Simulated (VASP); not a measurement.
Input of a VASP 6.6.1 run:

INCAR

```
SYSTEM = YB17N18
ALGO = Fast
EDIFF = 1E-6
ENCUT = 520
GGA = PE
ISIF = 2
ISMEAR = -1
LASPH = .TRUE.
LCHARG = .FALSE.
LREAL = Auto
LWAVE = .FALSE.
NBANDS = 100
NELM = 100
PREC = Accurate
SIGMA = 0.01
```

The input KPOINTS:

```
k-points
0
G
  3 3 3
  0 0 0
```

Contents of POSCAR:

```
YB17N18
1.0
    7.4947200000      0.0000000000      0.0000000000
   -3.7473600000      6.4906179144      0.0000000000
    0.0000000000      0.0000000000      6.6357000000
Y B N
1 17 18
Direct
    0.1111111111      0.2222222222      0.2500000000
    0.1111111111      0.5555555556      0.2500000000
    0.1111111111      0.8888888889      0.2500000000
    0.4444444444      0.2222222222      0.2500000000
    0.4444444444      0.5555555556      0.2500000000
    0.4444444444      0.8888888889      0.2500000000
    0.7777777778      0.2222222222      0.2500000000
    0.7777777778      0.5555555556      0.2500000000
    0.7777777778      0.8888888889      0.2500000000
    0.2222222222      0.1111111111      0.7500000000
    0.2222222222      0.4444444444      0.7500000000
    0.2222222222      0.7777777778      0.7500000000
    0.5555555556      0.1111111111      0.7500000000
    0.5555555556      0.4444444444      0.7500000000
    0.5555555556      0.7777777778      0.7500000000
    0.8888888889      0.1111111111      0.7500000000
    0.8888888889      0.4444444444      0.7500000000
    0.8888888889      0.7777777778      0.7500000000
    0.1111111111      0.2222222222      0.7500000000
    0.1111111111      0.5555555556      0.7500000000
    0.1111111111      0.8888888889      0.7500000000
    0.4444444444      0.2222222222      0.7500000000
    0.4444444444      0.5555555556      0.7500000000
    0.4444444444      0.8888888889      0.7500000000
    0.7777777778      0.2222222222      0.7500000000
    0.7777777778      0.5555555556      0.7500000000
    0.7777777778      0.8888888889      0.7500000000
    0.2222222222      0.1111111111      0.2500000000
    0.2222222222      0.4444444444      0.2500000000
    0.2222222222      0.7777777778      0.2500000000
    0.5555555556      0.1111111111      0.2500000000
    0.5555555556      0.4444444444      0.2500000000
    0.5555555556      0.7777777778      0.2500000000
    0.8888888889      0.1111111111      0.2500000000
    0.8888888889      0.4444444444      0.2500000000
    0.8888888889      0.7777777778      0.2500000000
```

Potentials or basis: VASP PAW PBE potentials, release 64 (Y_sv, B, N).

The run is started by

```console
$ cat potpaw_PBE.64/Y_sv/POTCAR potpaw_PBE.64/B/POTCAR potpaw_PBE.64/N/POTCAR > POTCAR
$ mpirun -np 1 vasp_std > vasp.out
```

Predict the band gap on the k mesh.

none (metal or under the smearing width).

Predict the pressure.

44.6 GPa.

Estimate the largest force.

46.877 eV/Å.

Forces on the atoms (eV/Å):
```
Y     0.000   0.000   0.000
B    -0.162   1.808   0.000
B     1.485  -1.044   0.000
B     1.647  -0.764   0.000
B     0.162   1.808   0.000
B     0.000   0.000   0.000
B    -1.647  -0.764   0.000
B     0.000   0.000   0.000
B    -1.485  -1.044   0.000
B     0.408  -0.236   0.000
B     0.000   0.472   0.000
B     0.125   0.072   0.000
B     0.000  -0.144   0.000
B     0.057   0.033   0.000
B    -0.125   0.072   0.000
B    -0.408  -0.236   0.000
B    -0.057   0.033   0.000
B     0.000  -0.066   0.000
N     0.000   0.000   0.000
N     0.054  -0.134   0.000
N    -0.089   0.113   0.000
N    -0.143   0.020   0.000
N    -0.054  -0.134   0.000
N     0.000   0.000   0.000
N     0.143   0.020   0.000
N     0.000   0.000   0.000
N     0.089   0.113   0.000
N    40.597 -23.439   0.000
N     0.000  46.877   0.000
N    -0.400  -0.231   0.000
N     0.000   0.462   0.000
N    -0.016  -0.009   0.000
N     0.400  -0.231   0.000
N   -40.597 -23.439   0.000
N     0.016  -0.009   0.000
N     0.000   0.019   0.000
```

Caveat: the pressure on the cell as given is tens of GPa.

Run time: the PBE single point behind this (36 atoms in its input) took 4.2 min on one MPI rank of Intel Xeon 6975P-C (Granite Rapids). The host was shared with other jobs, which can slow a run.
